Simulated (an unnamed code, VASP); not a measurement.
## Cross-check of GaAs between VASP and the unnamed code

One calculation is typed for both programs; each brings its own data sets. How far apart do they land? The structure shown is the end of the unnamed-code relaxation below.

Program: the unnamed code. Level of theory: plane waves, with VASP 6.6.1 beside it; PBE. Results are calculated unless marked as measured.

### Step 1. The starting structure

The structure is tetragonal, space group I-4m2 (No. 119). The conventional cell has a = 3.900 Å, b = 3.900 Å, c = 5.936 Å, α = 90.00°, β = 90.00°, γ = 90.00°. Nearest to Ga lie 4 As at 2.45 Å. As has 4 Ga at 2.45 Å nearest. Farther neighbours are not listed.

Coordinates:

```cif
data_structure
_symmetry_space_group_name_H-M 'I-4m2'
_symmetry_Int_Tables_number 119
_cell_length_a 3.9004
_cell_length_b 3.9004
_cell_length_c 5.9359
_cell_angle_alpha 90.000
_cell_angle_beta 90.000
_cell_angle_gamma 90.000
_cell_volume 90.31
loop_
_atom_site_label
_atom_site_type_symbol
_atom_site_symmetry_multiplicity
_atom_site_Wyckoff_symbol
_atom_site_fract_x
_atom_site_fract_y
_atom_site_fract_z
_atom_site_occupancy
Ga1 Ga 2 a 0.00000 0.00000 0.00000 1
As1 As 2 c 0.00000 0.50000 0.25000 1
```

### Step 2. The unnamed code: relaxation, PBE

The unnamed code runs on its PAW soft_1 files.

This run makes the geometry at which the two programs are then compared.

Contents of input.yaml:

```yaml
crystal:
  lattice:
    - [0.0, 2.7580292932, 2.9443278686]
    - [2.7580292932, 0.0, 2.9443278686]
    - [2.7580292932, 2.7580292932, 0.0]
  atoms:
    - { symbol: Ga, position: [0.0, 0.0, 0.0] }
    - { symbol: As, position: [0.75, 0.75, 0.75] }
  conventional_axes: [[-1, 1, 1], [1, -1, 1], [1, 1, -1]]
kpoints:
  mp_grid: { grid: [12, 12, 12] }
hamiltonian:
  xc: pbe
  pseudopotentials: { kind: paw, paw: { folder: soft_1 } }
scf:
  occupations: { method: gaussian, width: 0.02 }
output:
  forces: true
  stress: true
  eigenvalues: true
relax:
  adjacent_minimum: "off"
  f_tol: 0.001
  max_steps: 60
  cell: { stress_tol: 0.01, fix: [a, b, gamma] }
```

Run with:

```
$ dft run input.yaml --threads 4 --pin off --max-ram 10240MiB --backend cpu --events-out ev --progress --plain --runs-dir out
```

Numbers of over 12 decimals in the logs are rounded to 6 here.

The program printed:

```text
Engine: dft, aarch64-unknown-linux-gnu
Pseudopotentials: kind: paw
Pseudopotential: Ga, paw, valence charge 13, recommended cutoff 420 eV (normal), soft_1/Ga.paw
Pseudopotential: As, paw, valence charge 15, recommended cutoff 420 eV (normal), soft_1/As.paw
Functional definition: PBE
  parameter kappa = 0.804
  parameter beta = 0.066725
  exchange = pbe_x(kappa = kappa, mu = beta*pi^2/3)
  correlation = pbe_c(beta = beta)
Crystal: 2 atoms, lattice volume = 44.793 Å³
Basis set: ecut = 420 eV, 901 PW (Γ), exchange–correlation on 54×54×54 points (8 copies of the dense FFT grid, shifted against one another)
Bands: 18, of which v1, the nominal top of the filled ones, is band 14 counted from 1 (13 counted from 0)
Symmetry: 8 space group operations
Space group: I-4m2 (ITA 119), of the structure as read, at distance tolerance 3.6e-5 Å
k-points: 163 of 1728 (time reversal used)
Non-local potential: Ga, projectors of the file, l = 0: 2, l = 1: 2, l = 2: 3, l = 3: 1
Non-local potential: As, projectors of the file, l = 0: 2, l = 1: 2, l = 2: 3, l = 3: 1
PAW form: soft (Blöchl's): semilocal exchange-correlation on the pseudo side does not see the compensation charge
PAW one-centre angular grid: Ga, 590 points (default); XC on 64 Gauss nodes
PAW one-centre angular grid: As, 590 points (default); XC on 64 Gauss nodes
Initial density: superposition of atomic densities (chi_scale 0.1, normalization cell, long waves kept (reshape's long-wave potential 0.00 eV rms))
Initial wavefunctions: pseudopotential atomic-orbital guess
Functional: x = pbe(κ = 0.804, μ = 0.219515), c = pbe(β = 0.066725)
SCF iter   1: F=—  HF=-8639.902420 eV  |F-HF|=—  |Δ(HF+E_count)|=         —  Δρ=4.39e-2  dr2=4.82e-1  ethr=3.10e-3  ⟨swp⟩=6.0  Hψ=14162  notcnv=0
preconditioner: auto → none  [insulator: Δε(μ)=0.409 eV  Ē_g=15.756 eV  σ=0.020 eV  W_gap=1.00  n_scr=14 (ndim 8)  ℏωp=23.5 eV  f_vac=0.000  D(μ)=0.00/eV (n_scr^D=0)  ε∞_Penn≈3.2]
SCF iter   2: F=—  HF=-8639.830002 eV  |F-HF|=—  |Δ(HF+E_count)|=   7.24e-2  Δρ=1.88e-2  dr2=8.86e-2  ethr=1.72e-3  ⟨swp⟩=2.0  Hψ=4890  notcnv=0
SCF iter   3: F=—  HF=-8639.824173 eV  |F-HF|=—  |Δ(HF+E_count)|=   5.83e-3  Δρ=5.98e-3  dr2=9.01e-3  ethr=3.16e-4  ⟨swp⟩=2.1  Hψ=5070  notcnv=0
SCF iter   4: F=—  HF=-8639.816624 eV  |F-HF|=—  |Δ(HF+E_count)|=   7.55e-3  Δρ=9.16e-4  dr2=1.32e-4  ethr=3.22e-5  ⟨swp⟩=2.6  Hψ=5172  notcnv=0
SCF iter   5: F=—  HF=-8639.816710 eV  |F-HF|=—  |Δ(HF+E_count)|=   8.61e-5  Δρ=2.45e-4  dr2=1.89e-5  ethr=4.72e-7  ⟨swp⟩=2.0  Hψ=5216  notcnv=0
SCF iter   6: F=—  HF=-8639.816711 eV  |F-HF|=—  |Δ(HF+E_count)|=   1.14e-6  Δρ=7.04e-5  dr2=1.20e-6  ethr=6.75e-8  ⟨swp⟩=2.0  Hψ=5216  notcnv=0
SCF iter   7: F=-8639.816711 eV  HF=-8639.816711 eV  |F-HF|=2.03e-8  |Δ(HF+E_count)|=   1.41e-7  Δρ=1.10e-5  dr2=3.64e-8  ethr=3.57e-10  ⟨swp⟩=6.4  Hψ=15596  notcnv=0
SCF 1 converged in 7 iterations: F = -8639.816711 eV  dr2 = 3.64e-8
  greatest PAW one-centre occupation: 0.999 electrons in one spin orbital (limit 2), on the As atom at site 1 (counted from 0), in its partial waves of l = 2
relax step   1: F+E_penalty+E_count = -8639.81671100 eV  Δ(F+E_penalty+E_count) = +0.000e0 eV  max|allowed force component| = 2.602e-18 eV/Å  Δτ_max = 0.0000 Å  P = +3.915 GPa  Ω = 44.793 Å³  fix = [a, b, gamma]  reactions: a +5.363, b +5.363 GPa  (7 SCF iters, dr2 threshold 1.00e-7 eV, accepted)
[...]
relax step   2: F+E_penalty+E_count = -8639.81776702 eV  Δ(F+E_penalty+E_count) = -1.056e-3 eV  max|allowed force component| = 5.963e-18 eV/Å  Δτ_max = 0.0000 Å  P = +3.360 GPa  Ω = 45.109 Å³  energy of the carried Pulay correction = -6.619e-5 eV  fix = [a, b, gamma]  reactions: a +4.978, b +4.978 GPa  (4 SCF iters, dr2 threshold 2.00e-7 eV, accepted)
[...]
relax step   3: F+E_penalty+E_count = -8639.81777538 eV  Δ(F+E_penalty+E_count) = -8.355e-6 eV  max|allowed force component| = 3.923e-18 eV/Å  Δτ_max = 0.0000 Å  P = +3.285 GPa  Ω = 45.153 Å³  energy of the carried Pulay correction = -7.537e-5 eV  fix = [a, b, gamma]  reactions: a +4.927, b +4.927 GPa  (3 SCF iters, dr2 threshold 3.88e-8 eV, accepted)
[...]
relax step   4: F+E_penalty+E_count = -8639.81785432 eV  Δ(F+E_penalty+E_count) = -7.895e-5 eV  max|allowed force component| = 4.337e-18 eV/Å  Δτ_max = 0.0000 Å  P = +3.285 GPa  Ω = 45.153 Å³  fix = [a, b, gamma]  reactions: a +4.927, b +4.927 GPa  stress off target by 2.35e-3 GPa on what of the cell is left free  SCF on the basis re-selected at this cell (its energy is not comparable with the rows above)  (7 SCF iters)
basis re-selected at this cell: Δ(F+E_penalty+E_count) = -7.895e-5 eV, ΔP = -0.000 GPa vs the last step (what re-selecting the basis moved, of the pressure what is left beyond the Pulay correction that the steps carried, after the strain that the cell walked since its last selection, with what the two solves' SCF thresholds leave and, on support functions, any second-order correction that the steps lacked; it is no measure of the basis error at this ecutwfc). The dense FFT grid was sized anew with the basis: this SCF ran on 30×30×27 points, the steps before it on 27×27×27, so part of this shift can come from that change (see relax.cell in the input reference). [rest of the remark cut]
SCF converged after 7 iterations
Free energy (F): -8639.817854 eV
Harris-Foulkes:  -8639.817854 eV  (|F-HF|=1.82e-12)
Internal energy: -8639.817854 eV  (E = F + TS)
E sigma→0 (E₀):  -8639.817854 eV
Fermi energy:    8.249463 eV
--- Per-component energies (eV) ---
  E_band       = -318.986944
  E_kinetic    = 209.911143
  E_local      = -3652.894051  (includes V_loc(G=0)·N_el)
  E_nonlocal   = -486.313876
  E_hartree    = 2129.683077
  E_xc         = -133.993761
  E_vxc        = -130.078514  (∫ρ·V_xc dr)
  E_paw        = -4004.767301  (= ΣΔE_a)
  E_vpaw       = -518.977562  (= ΣTr[D̂ρ^β])
  E_aug_tail   = -0.000236  (compensation charges beyond the density's cutoff)
  E_ewald      = -2701.442850
  E_smearing   = -0.000000  (= −TS)
  E_closure    = 0.000000  (closes the sum)
  Σ components = -8639.817854   (vs F -8639.817854, Δ=0.00e0)
--- Forces (eV/Å), atoms counted from 1 ---
  atom   1  Ga     0.00000000    -0.00000000     0.00000000
  atom   2  As     0.00000000    -0.00000000     0.00000000
  max |Σ_I F_I| component: 1.21e-17 eV/Å
--- Stress (GPa, compression-positive) ---
        4.926691       0.000000      -0.000000
        0.000000       4.926691       0.000000
       -0.000000       0.000000       0.002353
  P = ⅓ Tr σ = 3.2852 GPa (32.852 kbar)
--- Band table (eV; the first three rows and the last of 163) ---
  k-point 0: bands = [... 10 lower, -4.7865, 7.6170, 8.0882, 8.0882, 8.4098, 11.6422, 11.6422, 11.8394]
  k-point 1: bands = [... 10 lower, -4.7045, 6.6834, 7.6716, 7.9901, 9.2704, 11.6998, 11.8135, 12.0793]
  k-point 2: bands = [... 10 lower, -4.4658, 5.2141, 7.3575, 7.7598, 9.5438, 12.1074, 12.2195, 12.7712]
  k-point 162: bands = [... 10 lower, -2.4745, 0.8417, 5.6019, 5.6019, 9.7319, 10.0654, 18.0677, 18.0677]
--- Relaxed structure (3 steps of the walk, 3 accepted, 1 SCFs on fresh bases) ---
  F+E_penalty+E_count = -8639.81785432 eV   max|allowed force component| = 4.337e-18 eV/Å   (the final SCF, on the basis selected at the relaxed cell)
  cell:  # Å, volume = 45.1526 Å³
    - [0, 2.7580292932, 2.967939]
    - [2.7580292932, 0, 2.967939]
    - [2.7580292932, 2.7580292932, 0]
  atoms:
    - { symbol: Ga, position: [0, 0, 0] }
    - { symbol: As, position: [0.75, 0.75, 0.750000] }
```

Wall time 14 s (4 threads of Arm Neoverse V1, shared host); peak memory 0.48 GiB.

### Step 3. VASP: single point, PBE, pair 1

The same cell, functional, mesh and smearing now go to VASP, with its own data sets.

Lines of VASP's logs that name or quote its potential files are left out.

Contents of INCAR:

```
SYSTEM = GaAs
PREC = Accurate
ENCUT = 500
EDIFF = 1E-06
NELM = 120
ISMEAR = 0
SIGMA = 0.02
LREAL = .FALSE.
ALGO = Normal
GGA = PE
NBANDS = 15
LORBIT = 11
LWAVE = .FALSE.
LCHARG = .FALSE.
ISIF = 2
LASPH = .TRUE.
GGA_COMPAT = .FALSE.
EFERMI = MIDGAP
KPAR = 2
```

Contents of POSCAR:

```
GaAs
1.0
    0.0000000000      2.7580292932      2.9679387775
    2.7580292932      0.0000000000      2.9679387775
    2.7580292932      2.7580292932      0.0000000000
Ga As
1 1
Direct
    0.0000000000      0.0000000000      0.0000000000
    0.7500000000      0.7500000000      0.7500000000
```

Contents of KPOINTS:

```
Automatic mesh
0
Gamma
12 12 12
0 0 0
```

Potentials, in the order of the species: Ga_d and As (PBE family, release 64).

Run with:

```
$ mpirun -np 2 vasp_std
```

The program printed:

```text
[banner, memory and clock lines left out]
running    2 mpi-ranks, on    1 nodes
 distrk:  each k-point on    1 cores,    2 groups
 distr:  one band on    1 cores,    1 groups

 POSCAR found type information on POSCAR GaAs
 POSCAR found :  2 types and       2 ions
 LDA part: xc-table for (Slater+PW92), standard interpolation
 POSCAR, INCAR and KPOINTS ok, starting setup
 FFT: planning ... GRIDC
 FFT: planning ... GRID_SOFT
 FFT: planning ... GRID
 WAVECAR not read
 entering main loop
       N       E                     dE             d eps       ncg     rms          rms(c)
DAV:   1     0.822519782462E+02    0.82252E+02   -0.89581E+03  5025   0.161E+03
DAV:   2    -0.200351111039E+01   -0.84255E+02   -0.80453E+02  5506   0.312E+02
DAV:   3    -0.828409985160E+01   -0.62806E+01   -0.62569E+01  6080   0.684E+01
DAV:   4    -0.837869580916E+01   -0.94596E-01   -0.94579E-01  5674   0.937E+00
DAV:   5    -0.838009431521E+01   -0.13985E-02   -0.13984E-02  6437   0.102E+00    0.290E+00
DAV:   6    -0.823729457477E+01    0.14280E+00   -0.22752E-01  7547   0.847E+00    0.175E+00
DAV:   7    -0.821741273327E+01    0.19882E-01   -0.65936E-02  6401   0.195E+00    0.564E-01
DAV:   8    -0.821813680128E+01   -0.72407E-03   -0.10274E-02  6045   0.121E+00    0.108E-01
DAV:   9    -0.821852060838E+01   -0.38381E-03   -0.96341E-04  6024   0.378E-01    0.508E-02
DAV:  10    -0.821858122170E+01   -0.60613E-04   -0.70705E-05  6530   0.911E-02    0.274E-02
DAV:  11    -0.821862935113E+01   -0.48129E-04   -0.69322E-05  5646   0.652E-02    0.310E-03
DAV:  12    -0.821862964209E+01   -0.29096E-06   -0.11244E-06  4881   0.161E-02
   1 F= -.82186296E+01 E0= -.82186296E+01  d E =-.877698E-33
```

From OUTCAR (step 3):

```text
ion  position               nearest neighbor table
   1  0.000  0.000  0.000-   2 2.45   2 2.45   2 2.45   2 2.45
   2  0.750  0.750  0.750-   1 2.45   1 2.45   1 2.45   1 2.45

  LATTYP: Found a body centered tetragonal cell.
 ALAT       =     3.9004424319
 C/A-ratio  =     1.5218472414

 Subroutine GETGRP returns: Found  8 space group operations
 (whereof  8 operations were pure point group operations)

The static configuration has the point symmetry D_2d.

 Found    163 irreducible k-points:

   k-points           NKPTS =    163   k-points in BZ     NKDIM =    163   number of bands    NBANDS=     15

   dimension x,y,z NGX =    30 NGY =   30 NGZ =   28
   dimension x,y,z NGXF=    60 NGYF=   60 NGZF=   56

   ENCUT  =  500.0 eV  36.75 Ry    6.06 a.u.   7.39  7.39  7.11*2*pi/ulx,y,z

   NELECT =      18.0000    total number of electrons

 k-points in reciprocal lattice and weights: Automatic mesh
   0.00000000  0.00000000  0.00000000       0.001
   0.08333333  0.00000000  0.00000000       0.005
   0.16666667 -0.00000000  0.00000000       0.005
   0.25000000 -0.00000000  0.00000000       0.005
   0.33333333  0.00000000  0.00000000       0.005
   0.41666667 -0.00000000  0.00000000       0.005
   0.50000000 -0.00000000  0.00000000       0.002
   0.08333333  0.08333333  0.00000000       0.001
   0.16666667  0.08333333  0.00000000       0.005
[...]
-0.33333333  0.16666667  0.50000000       0.002
  -0.25000000  0.25000000  0.50000000       0.001

 average (electrostatic) potential at core
       1 -66.3913       2 -50.3188

 E-fermi :   4.2543

 k-point     1 :       0.0000    0.0000    0.0000
  band No.  band energies     occupation
    ...
      5     -10.7909      2.00000
      6      -8.7813      2.00000
      7       3.6213      2.00000
      8       4.0927      2.00000
      9       4.0927      2.00000
     10       4.4159      0.00000
     11       7.6344      0.00000
     12       7.6344      0.00000
     13       7.8330      0.00000
     14      11.5283      0.00000
    ...

 k-point     2 :       0.0833    0.0000    0.0000
  band No.  band energies     occupation
    ...
      5     -10.7906      2.00000
      6      -8.6994      2.00000
      7       2.6869      2.00000
      8       3.6757      2.00000
      9       3.9943      2.00000
     10       5.2756      0.00000
     11       7.6937      0.00000
     12       7.8058      0.00000
     13       8.0734      0.00000
     14      11.9842      0.00000
    ...

 k-point     3 :       0.1667   -0.0000    0.0000
  band No.  band energies     occupation
    ...
      5     -10.7896      2.00000
      6      -8.4607      2.00000
      7       1.2158      2.00000
      8       3.3609      2.00000
      9       3.7634      2.00000
     10       5.5457      0.00000
     11       8.1028      0.00000
     12       8.2121      0.00000
     13       8.7690      0.00000
     14      12.3884      0.00000
    ...

  Total        1.4314960      1.4314960      0.0460784      0.0000000      0.0000000      0.0000000
  in kB       50.7946586     50.7946586      1.6350300      0.0000000      0.0000000      0.0000000
  external PRESSURE =      34.4081157 kB  Pullay stress =       0.0000000 kB

  energy-cutoff  :      500.00
  volume of cell :       45.15
      direct lattice vectors                 reciprocal lattice vectors
     0.000000000  2.758029293  2.967938778    -0.181288865  0.181288865  0.168467087
     2.758029293  0.000000000  2.967938778     0.181288865 -0.181288865  0.168467087
     2.758029293  2.758029293  0.000000000     0.181288865  0.181288865 -0.168467087

 POSITION                                       TOTAL-FORCE (eV/Angst)
 -----------------------------------------------------------------------------------
      0.00000      0.00000      0.00000         0.000000      0.000000     -0.000000
      4.13704      4.13704      4.45191        -0.000000     -0.000000      0.000000
 -----------------------------------------------------------------------------------
    total drift:                                0.000003      0.000003     -0.000001

  FREE ENERGIE OF THE ION-ELECTRON SYSTEM (eV)
  ---------------------------------------------------
  free  energy   TOTEN  =        -8.2186296421 eV

  energy  without entropy=       -8.2186296421  energy(sigma->0) =       -8.21862964

 total charge
# of ion       s       p       d       tot
------------------------------------------
    1        0.883   0.797   9.994  11.675
    2        1.211   1.596   0.031   2.838
--------------------------------------------------
tot          2.094   2.394  10.025  14.513

[... 3 further parts left out ...]
```

The run ends at a pressure of 3.44 GPa.

### Step 4. Comparison

Known differences besides the potentials themselves: the data sets hold 28 valence electrons in the unnamed code (on its PAW soft_1 files) and 18 in VASP; the cutoff is 420 eV in the unnamed code and 500 eV in VASP; the unnamed code's pressure holds a Pulay correction, VASP's none. Total energies have different zeros and are not compared.

Compared:

| quantity | unnamed code | VASP | difference |
| --- | --- | --- | --- |
| pressure (GPa) | 3.29 | 3.44 | -0.16 |
| gap on the k mesh (eV) | 0.322 | 0.323 | -0.002 |

A gap on the mesh is an upper bound, since the band edges may lie between its points.

### Step 5. The unnamed code: relaxation, PBE

This run makes the geometry at which the two programs are then compared. The cell compared in this pair holds 45.73 Å³, against 45.15 Å³ for the pair before.

The structure compared here is the end of the unnamed-code relaxation.

input.yaml, as its differences from that of step 2:

```diff
@@ -2,5 +2,5 @@
   lattice:
-    - [0.0, 2.7580292932, 2.9443278686]
-    - [2.7580292932, 0.0, 2.9443278686]
-    - [2.7580292932, 2.7580292932, 0.0]
+    - [0.0, 2.786758765, 2.9206575952]
+    - [2.786758765, 0.0, 2.9206575952]
+    - [2.786758765, 2.786758765, 0.0]
   atoms:
```

Run with:

```
$ dft run input.yaml --threads 4 --pin off --max-ram 10240MiB --backend cpu --events-out ev --progress --plain --runs-dir out
```

The program printed:

```text
[...]
Crystal: 2 atoms, lattice volume = 45.364 Å³
Basis set: ecut = 420 eV, 909 PW (Γ), exchange–correlation on 54×54×54 points (8 copies of the dense FFT grid, shifted against one another)
Bands: 18, of which v1, the nominal top of the filled ones, is band 14 counted from 1 (13 counted from 0)
Symmetry: 8 space group operations
[...]
k-points: 163 of 1728 (time reversal used)
[...]
k-point 162: bands = [... 10 lower, -2.5614, 0.8028, 5.3835, 5.3835, 9.4957, 9.7803, 17.8127, 17.8127]
--- Relaxed structure (3 steps of the walk, 3 accepted, 1 SCFs on fresh bases) ---
[...]
cell:  # Å, volume = 45.7314 Å³
    - [0, 2.786758765, 2.944328]
    - [2.786758765, 0, 2.944328]
    - [2.786758765, 2.786758765, 0]
  atoms:
    - { symbol: Ga, position: [0, 0, 0] }
    - { symbol: As, position: [0.75, 0.75, 0.75] }
[key lines of the parts left out:]
SCF converged after 7 iterations
Free energy (F): -8639.842750 eV
Fermi energy:    8.021581 eV
P = ⅓ Tr σ = 2.3753 GPa (23.753 kbar)
```

It took 16 s on 4 threads of Arm Neoverse V1, shared host; peak memory 0.49 GiB.

### Step 6. VASP: single point, PBE, pair 2

The same cell, functional, mesh and smearing now go to VASP, with its own data sets.

INCAR is that of step 3.

Contents of POSCAR:

```
GaAs
1.0
    0.0000000000      2.7867587650      2.9443278686
    2.7867587650      0.0000000000      2.9443278686
    2.7867587650      2.7867587650      0.0000000000
Ga As
1 1
Direct
    0.0000000000      0.0000000000      0.0000000000
    0.7500000000      0.7500000000      0.7500000000
```

KPOINTS is that of step 3.

Run with:

```
$ mpirun -np 2 vasp_std
```

The program printed:

```text
[... set-up lines as in an earlier step ...]
 entering main loop
       N       E                     dE             d eps       ncg     rms          rms(c)
DAV:   1     0.813446084427E+02    0.81345E+02   -0.88840E+03  5009   0.161E+03
DAV:   2    -0.201358768916E+01   -0.83358E+02   -0.79797E+02  5548   0.313E+02
DAV:   3    -0.830371584122E+01   -0.62901E+01   -0.62677E+01  5912   0.686E+01
DAV:   4    -0.840062111242E+01   -0.96905E-01   -0.96886E-01  5888   0.952E+00
[...]
DAV:  10    -0.824408754611E+01   -0.61740E-04   -0.70056E-05  6627   0.878E-02    0.279E-02
DAV:  11    -0.824413734406E+01   -0.49798E-04   -0.72139E-05  5639   0.654E-02    0.326E-03
DAV:  12    -0.824413766719E+01   -0.32313E-06   -0.11054E-06  4867   0.156E-02
   1 F= -.82441377E+01 E0= -.82441377E+01  d E =-.151152E-27
```

OUTCAR, selected parts (step 6):

```text
  Total        1.0578844      1.0578844      0.0435270      0.0000000      0.0000000      0.0000000
  in kB       37.0624290     37.0624290      1.5249467      0.0000000      0.0000000      0.0000000
  external PRESSURE =      25.2166016 kB  Pullay stress =       0.0000000 kB

 POSITION                                       TOTAL-FORCE (eV/Angst)
 -----------------------------------------------------------------------------------
      0.00000      0.00000      0.00000         0.000000      0.000000      0.000000
      4.18014      4.18014      4.41649        -0.000000     -0.000000      0.000000
 -----------------------------------------------------------------------------------
    total drift:                               -0.000001     -0.000001      0.000001

  FREE ENERGIE OF THE ION-ELECTRON SYSTEM (eV)
  ---------------------------------------------------
  free  energy   TOTEN  =        -8.2441376672 eV

  energy  without entropy=       -8.2441376672  energy(sigma->0) =       -8.24413767

[... 1 part as in an earlier step ...]

[... 2 further parts left out ...]
[key lines of the parts left out:]
E-fermi :   4.0762
```

The run ends at a pressure of 2.52 GPa.

(Part 1 of 2 ends here.)

[Lines on the potential files, build, host, timing and source positions are cut from VASP's logs without a mark.]

[Logs are printed without paths, hosts, clocks, repeated set-up lines and the standing remarks that a program may print on its own settings, such as how far it seeks lower states.]

[Hosts, paths, dates, database ids (printed as entryN), source tags and the programs' standing remarks are cut or masked in the printed files.]

[VASP runs that did not converge can be left out without a line of their own.]
